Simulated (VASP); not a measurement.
# RbCaH3 (R-3m) in VASP: a series of runs

The runs below take RbCaH3 through single point, with r2SCAN.

Program: VASP 6.6.1. These are calculated values, not measurements. Logs are shortened: lines on timing, memory, paths and dates and some standing lists are left out, and cuts for length are marked.

**1. The cell of the first run**

The structure is trigonal, space group R-3m (No. 166). The conventional cell has a = 6.588 Å, b = 6.588 Å, c = 7.504 Å, α = 90.00°, β = 90.00°, γ = 120.00°. Rb (site symmetry -3m) has 12 H at 3.14 to 3.29 Å and 8 Ca at 3.75 to 4.00 Å within 4.1 Å. Ca (site symmetry -3m) has 6 H at 2.28 Å within 3.0 Å. H (site symmetry 2/m) has 2 Ca at 2.28 Å within 3.0 Å.

**2. Single point, r2SCAN**

POSCAR reads:

```
RbCaH3
1.0
    4.5496396870     -0.1086944635     -0.1086944635
   -0.1086944635      4.5496396870     -0.1086944635
   -0.1086944635     -0.1086944635      4.5496396870
Rb Ca H
1 1 3
Direct
    0.0000000000      0.0000000000      0.0000000000
    0.5000000000      0.5000000000      0.5000000000
    0.0000000000      0.5000000000      0.5000000000
    0.5000000000      0.0000000000      0.5000000000
    0.5000000000      0.5000000000      0.0000000000
```

INCAR.step1 reads:

```
ALGO     = Normal         # electronic algorithm
EDIFF    = 1E-4           # SCF threshold, eV
ENCUT    = 520            # plane-wave cutoff, eV
GGA      = PE             # functional
ISMEAR   = 0              # smearing method
LASPH    = T              # aspherical terms in the spheres
LCHARG   = F              # write CHGCAR
LREAL    = F              # projectors in reciprocal space
LWAVE    = T              # write WAVECAR
NBANDS   = 19             # bands
NELM     = 60             # most SCF steps
PREC     = Accurate       # precision mode
SIGMA    = 0.05           # smearing width, eV
```

INCAR.step2 reads:

```
ALGO     = Normal         # electronic algorithm
EDIFF    = 1E-6           # SCF threshold, eV
ENCUT    = 520            # plane-wave cutoff, eV
ISIF     = 2              # what is computed and relaxed
ISMEAR   = 0              # smearing method
ISTART   = 1            
LASPH    = T              # aspherical terms in the spheres
LCHARG   = T              # write CHGCAR
LELF     = T              # ELF
LMIXTAU  = T            
LREAL    = F              # projectors in reciprocal space
LVHAR    = T            
LWAVE    = F              # write WAVECAR
METAGGA  = R2SCAN         # meta-GGA
NBANDS   = 19             # bands
NELM     = 60             # most SCF steps
PREC     = Accurate       # precision mode
SIGMA    = 0.05           # smearing width, eV
```

KPOINTS reads:

```
k-points
0
Gamma
  6 6 6
```

Potentials or basis: VASP PAW PBE potentials, release 64 (Rb_sv, Ca_sv, H).

The run is started by

```
cat potpaw_PBE.64/Rb_sv/POTCAR potpaw_PBE.64/Ca_sv/POTCAR potpaw_PBE.64/H/POTCAR > POTCAR
cp INCAR.step1 INCAR
mpirun -np 1 vasp_std > vasp.out
cp INCAR.step2 INCAR
mpirun -np 1 vasp_std > vasp.out
```

OUTCAR:

```text
EDIFF = 1E-6
   ENCUT = 520
   ISIF = 2
   ISMEAR = 0
   ISTART = 1
   LASPH = T
   LREAL = F
   METAGGA = R2SCAN
   NELM = 60
   PREC = Accurate

 ion  position               nearest neighbor table
   1  0.000  0.000  0.000-   3 3.14   4 3.14   5 3.14   3 3.14   4 3.14   5 3.14   5 3.29   3 3.29
                             4 3.29   5 3.29   4 3.29   3 3.29   2 3.75   2 3.75   2 4.00   2 4.00
   2  0.500  0.500  0.500-   1 3.75   1 3.75   1 4.00   1 4.00   1 4.00   1 4.00   1 4.00   1 4.00

   3  0.000  0.500  0.500-   1 3.14   1 3.14   1 3.29   1 3.29
   4  0.500  0.000  0.500-   1 3.14   1 3.14   1 3.29   1 3.29
   5  0.500  0.500  0.000-   1 3.14   1 3.14   1 3.29   1 3.29

  LATTYP: Found a trigonal (rhomboedric) cell.
 ALAT       =     4.5522357424
 COS(alpha) =    -0.0471569688

  Lattice vectors:

 A1 = (   4.5496396870,  -0.1086944635,  -0.1086944635)
 A2 = (  -0.1086944635,   4.5496396870,  -0.1086944635)
 A3 = (  -0.1086944635,  -0.1086944635,   4.5496396870)

Analysis of symmetry for initial positions (statically):
=====================================================================
 Subroutine PRICEL returns:
 Original cell was already a primitive cell.

 Routine SETGRP: Setting up the symmetry group for a
 trigonal (rhombohedral) supercell.

 Subroutine GETGRP returns: Found 12 space group operations
 (whereof 12 operations were pure point group operations)
 out of a pool of 12 trial point group operations.

The static configuration has the point symmetry D_3d.

Analysis of symmetry for dynamics (positions and initial velocities):
=====================================================================
 Subroutine PRICEL returns:
 Original cell was already a primitive cell.

 Routine SETGRP: Setting up the symmetry group for a
 trigonal (rhombohedral) supercell.

 Subroutine GETGRP returns: Found 12 space group operations
 (whereof 12 operations were pure point group operations)
 out of a pool of 12 trial point group operations.

The dynamic configuration has the point symmetry D_3d.

 Subroutine INISYM returns: Found 12 space group operations
 (whereof 12 operations are pure point group operations),
 and found     1 'primitive' translations

----------------------------------------------------------------------------------------

                                     Primitive cell

[... 92 lines left out ...]
   LSORBIT =      F    spin-orbit coupling
   LASPH  =      T    aspherical Exc in radial PAW
   ENCUT  =  520.0 eV  38.22 Ry    6.18 a.u.   8.46  8.46  8.46*2*pi/ulx,y,z
   NELM   =     60;   NELMIN=  2; NELMDL=  0     # of ELM steps
   EDIFF  = 0.1E-05   stopping-criterion for ELM
   LREAL  =      F    real-space projection
   EDIFFG = 0.1E-04   stopping-criterion for IOM
   NSW    =      0    number of steps for IOM
   IBRION =     -1    ionic relax: 0-MD 1-quasi-New 2-CG
   NFREE  =      0    steps in history (QN), initial steepest desc. (CG)
   ISIF   =      2    stress and relaxation
   ISYM   =      2    0-nonsym 1-usesym 2-fastsym
   POTIM  = 0.5000    time-step for ionic-motion
   TEBEG  =    0.0;   TEEND  =   0.0 temperature during run
   PSTRESS=    0.0 pullay stress
   NELECT =      22.0000    total number of electrons
   NUPDOWN=      -1.0000    fix difference up-down
   EMIN   =  10.00;   EMAX   =-10.00  energy-range for DOS
   EFERMI =   0.00;   METHOD = LEGACY
   ISMEAR =     0;   SIGMA  =   0.05  broadening in eV -4-tet -1-fermi 0-gaus
   EFERMI_NEDOS =   21; number of points for ismear=-14 and -15
   IALGO  =     38    algorithm
   IMIX   =      4    mixing-type and parameters
     AMIX     =   0.40;   BMIX     =  1.00
     AMIX_MAG =   1.60;   BMIX_MAG =  1.00
  volume/ion in A,a.u.               =      18.80       126.88
  Fermi-wavevector in a.u.,A,eV,Ry     =   1.008844  1.906439 13.847556  1.017767
  Thomas-Fermi vector in A             =   2.141736
   LORBIT       =      0    0 simple, 1 ext, 2 COOP (PROOUT), +10 PAW based schemes
   METAGGA = R2SCAN    functional components
   LHFCALC =     F    Hartree Fock is set to
   AEXX    =    0.0000 exact exchange contribution
   IVDW    =     0    specifies the selected vdW correction
   LEPSILON=     F    determine dielectric tensor
   LRPA    =     F    only Hartree local field effects (RPA)
 non-spin polarized calculation
 Gauss-broadening in eV      SIGMA  =   0.05
  energy-cutoff  :      520.00
  volume of cell :       94.01
 maximum number of plane-waves:      2554
 NGX is ok and might be reduce to    36
   NGX = 17   NGY = 17   NGZ = 17

 number of electron      22.0000001 magnetization

 Free energy of the ion-electron system (eV)
  ---------------------------------------------------
  ext. energy  EPLUGINS =         0.00000000
  ---------------------------------------------------
  free energy    TOTEN  =       -33.74771087 eV

  energy without entropy =      -33.74771087  energy(sigma->0) =      -33.74771087

 E-fermi :  -1.1366     XC(G=0):  -8.1000

 val. band max:       -1.4532490308   @ k =   0.5000   0.5000  -0.0000
 cond. band min:       2.1985234039   @ k =   0.5000   0.5000  -0.0000
 fundamental gap:      3.6517724346
 Fermi energy:        -1.1366396338

 k-point     1 :       0.0000    0.0000    0.0000
  band No.  band energies     occupation
      1     -41.5447      2.00000
      2     -27.7018      2.00000
      3     -21.7162      2.00000
      4     -21.6572      2.00000
      5     -21.6572      2.00000
      6     -11.2396      2.00000
[... 505 lines left out ...]
      6     -11.3608      2.00000
[... 11 lines left out ...]
     18       7.3481      0.00000
     19       7.5537      0.00000

 [... further k-points ...]
[... 5 lines left out ...]
  --------------------------------------------------------------------------------------
  -------------------------------------------------------------------------------------
  Total       -0.2669743     -0.2669743     -0.2669743      0.5531468      0.5531468      0.5531468
  in kB       -4.5499345     -4.5499345     -4.5499345      9.4270561      9.4270561      9.4270561
  external PRESSURE =      -4.5499345 kB  Pullay stress =       0.0000000 kB

 VOLUME and BASIS-vectors are now :
 -----------------------------------------------------------------------------
  energy-cutoff  :      520.00
  volume of cell :       94.01
      direct lattice vectors                 reciprocal lattice vectors
     4.549639687 -0.108694464 -0.108694464     0.220054975  0.005385961  0.005385961
    -0.108694464  4.549639687 -0.108694464     0.005385961  0.220054975  0.005385961
    -0.108694464 -0.108694464  4.549639687     0.005385961  0.005385961  0.220054975

 POSITION                                       TOTAL-FORCE (eV/Angst)
 -----------------------------------------------------------------------------------
      0.00000      0.00000      0.00000         0.000000     -0.000000      0.000000
      2.16613      2.16613      2.16613        -0.000000      0.000000     -0.000000
     -0.10869      2.22047      2.22047         0.000000     -0.000000     -0.000000
      2.22047     -0.10869      2.22047         0.000000     -0.000000      0.000000
      2.22047      2.22047     -0.10869         0.000000     -0.000000     -0.000000
 -----------------------------------------------------------------------------------
    total drift:                                0.000000      0.000000      0.000000

  FREE ENERGIE OF THE ION-ELECTRON SYSTEM (eV)
  ---------------------------------------------------
  free  energy   TOTEN  =       -33.7477108726 eV

  energy  without entropy=      -33.7477108726  energy(sigma->0) =      -33.74771087
```

OUTCAR.step1:

```text
EDIFF = 1E-4
   ENCUT = 520
   GGA = PE
   ISMEAR = 0
[... 764 lines left out ...]
      2.16613      2.16613      2.16613         0.000000     -0.000000      0.000000
     -0.10869      2.22047      2.22047        -0.000000      0.000000      0.000000
      2.22047     -0.10869      2.22047        -0.000000      0.000000     -0.000000
      2.22047      2.22047     -0.10869        -0.000000      0.000000     -0.000000
 -----------------------------------------------------------------------------------
    total drift:                                0.000000      0.000000      0.000000

  FREE ENERGIE OF THE ION-ELECTRON SYSTEM (eV)
  ---------------------------------------------------
  free  energy   TOTEN  =       -14.8941960086 eV

  energy  without entropy=      -14.8941960086  energy(sigma->0) =      -14.89419601
```

It took 4.6 min on 1 thread of AMD EPYC 7R13, shared host; peak memory 0.25 GiB.

What came out:

```yaml
Free_energy: -33.7477 eV
Pressure: -0.5 GPa
Band_gap_on_the_k_mesh: 3.65 eV
```

Caveat: the PAW data sets were made with another functional, which shifts forces and pressure a little. A k mesh can miss the band edges.

**3. Single point, r2SCAN**

Edit POSCAR of step 2 so:

```diff
@@ -2,5 +2,5 @@
 1.0
-    4.5496396870     -0.1086944635     -0.1086944635
-   -0.1086944635      4.5496396870     -0.1086944635
-   -0.1086944635     -0.1086944635      4.5496396870
+    4.5500185177      0.1181822992      0.1181822992
+    0.1181822992      4.5500185177      0.1181822992
+    0.1181822992      0.1181822992      4.5500185177
 Rb Ca H
```

INCAR.step1 reads:

```
SYSTEM = RbCaH3
ALGO = Normal
EDIFF = 1E-4
ENCUT = 520
GGA = PE
ISMEAR = 0
LASPH = .TRUE.
LCHARG = .FALSE.
LREAL = .FALSE.
LWAVE = .TRUE.
NBANDS = 19
NELM = 100
PREC = Accurate
SIGMA = 0.05
```

INCAR.step2 reads:

```
SYSTEM = RbCaH3
ALGO = Normal
EDIFF = 1E-6
ENCUT = 520
ISIF = 2
ISMEAR = 0
ISTART = 1
LASPH = .TRUE.
LCHARG = .FALSE.
LMIXTAU = .TRUE.
LREAL = .FALSE.
LWAVE = .FALSE.
METAGGA = R2SCAN
NBANDS = 19
NELM = 100
PREC = Accurate
SIGMA = 0.05
```

KPOINTS reads:

```
k-points
0
G
  6 6 6
  0 0 0
```

Potentials or basis: VASP PAW PBE potentials, release 64 (Rb_sv, Ca_sv, H).

The run is started by

```
cat potpaw_PBE.64/Rb_sv/POTCAR potpaw_PBE.64/Ca_sv/POTCAR potpaw_PBE.64/H/POTCAR > POTCAR
cp INCAR.step1 INCAR
mpirun -np 1 vasp_std > vasp.out
cp INCAR.step2 INCAR
mpirun -np 1 vasp_std > vasp.out
```

OUTCAR:

```text
SYSTEM = RbCaH3
   EDIFF = 1E-6
   ENCUT = 520
   ISIF = 2
   ISMEAR = 0
   ISTART = 1
   LASPH = .TRUE.
   LREAL = .FALSE.
   METAGGA = R2SCAN
   NELM = 100
   PREC = Accurate

 ion  position               nearest neighbor table
   1  0.000  0.000  0.000-   3 3.13   4 3.13   3 3.13   5 3.13   4 3.13   5 3.13   3 3.30   3 3.30
                             4 3.30   5 3.30   4 3.30   5 3.30   2 3.87   2 3.87   2 3.87   2 3.87
   2  0.500  0.500  0.500-   1 3.87   1 3.87   1 3.87   1 3.87   1 3.87   1 3.87   1 4.15   1 4.15

[... 736 lines left out ...]
  --------------------------------------------------------------------------------------
  -------------------------------------------------------------------------------------
  Total       -0.2645944     -0.2645944     -0.2645944     -0.5596433     -0.5596433     -0.5596433
  in kB       -4.5093746     -4.5093746     -4.5093746     -9.5377736     -9.5377736     -9.5377736
  external PRESSURE =      -4.5093746 kB  Pullay stress =       0.0000000 kB

 VOLUME and BASIS-vectors are now :
 -----------------------------------------------------------------------------
  energy-cutoff  :      520.00
  volume of cell :       94.01
      direct lattice vectors                 reciprocal lattice vectors
     4.550018518  0.118182299  0.118182299     0.220068747 -0.005571361 -0.005571361
     0.118182299  4.550018518  0.118182299    -0.005571361  0.220068747 -0.005571361
     0.118182299  0.118182299  4.550018518    -0.005571361 -0.005571361  0.220068747

 POSITION                                       TOTAL-FORCE (eV/Angst)
 -----------------------------------------------------------------------------------
      0.00000      0.00000      0.00000        -0.000000      0.000000     -0.000000
      2.39319      2.39319      2.39319         0.000000     -0.000000      0.000000
      0.11818      2.33410      2.33410        -0.000000      0.000000     -0.000000
      2.33410      0.11818      2.33410        -0.000000      0.000000     -0.000000
      2.33410      2.33410      0.11818        -0.000000      0.000000     -0.000000
 -----------------------------------------------------------------------------------
    total drift:                                0.000000      0.000000      0.000000

  FREE ENERGIE OF THE ION-ELECTRON SYSTEM (eV)
  ---------------------------------------------------
  free  energy   TOTEN  =       -33.7441767782 eV

  energy  without entropy=      -33.7441767782  energy(sigma->0) =      -33.74417678
```

OUTCAR.step1:

```text
SYSTEM = RbCaH3
   EDIFF = 1E-4
   ENCUT = 520
   GGA = PE
   ISMEAR = 0
[... 764 lines left out ...]
      2.39319      2.39319      2.39319         0.000000      0.000000     -0.000000
      0.11818      2.33410      2.33410        -0.000000     -0.000000      0.000000
      2.33410      0.11818      2.33410        -0.000000     -0.000000      0.000000
      2.33410      2.33410      0.11818        -0.000000     -0.000000      0.000000
 -----------------------------------------------------------------------------------
    total drift:                                0.000000      0.000000      0.000000

  FREE ENERGIE OF THE ION-ELECTRON SYSTEM (eV)
  ---------------------------------------------------
  free  energy   TOTEN  =       -14.8911668572 eV

  energy  without entropy=      -14.8911668572  energy(sigma->0) =      -14.89116686
```

Run time: 4.4 min. Hardware: 1 thread of AMD EPYC 7R13, shared host; peak memory 0.25 GiB.

Results:

| Quantity | Value |
| --- | --- |
| Free energy | -33.7442 eV |
| Pressure | -0.5 GPa |
| Band gap on the k mesh | 3.64 eV |

Stress tensor (GPa, compression positive):
```
-0.45 -0.95 -0.95
-0.95 -0.45 -0.95
-0.95 -0.95 -0.45
```

Levels at points of the mesh, in eV from the valence-band top:
```tsv
k point	band 8	band 9	band 10	band 11	band 12	band 13	band 14	band 15
(0.00, 0.00, 0.00)	-9.76	-2.78	-0.45	-0.45	6.54	6.54	6.90	7.89
(0.50, 0.00, 0.00)	-9.75	-1.57	-0.75	-0.23	6.17	6.20	6.31	6.77
(0.50, 0.50, 0.00)	-9.74	-1.21	-0.24	0.00	3.64	5.53	5.57	6.41
(0.50, 0.50, 0.50)	-9.88	-0.54	-0.18	-0.18	4.68	5.00	5.00	6.43
```

Caveat: the PAW data sets were made with another functional, which shifts forces and pressure a little. A k mesh can miss the band edges.
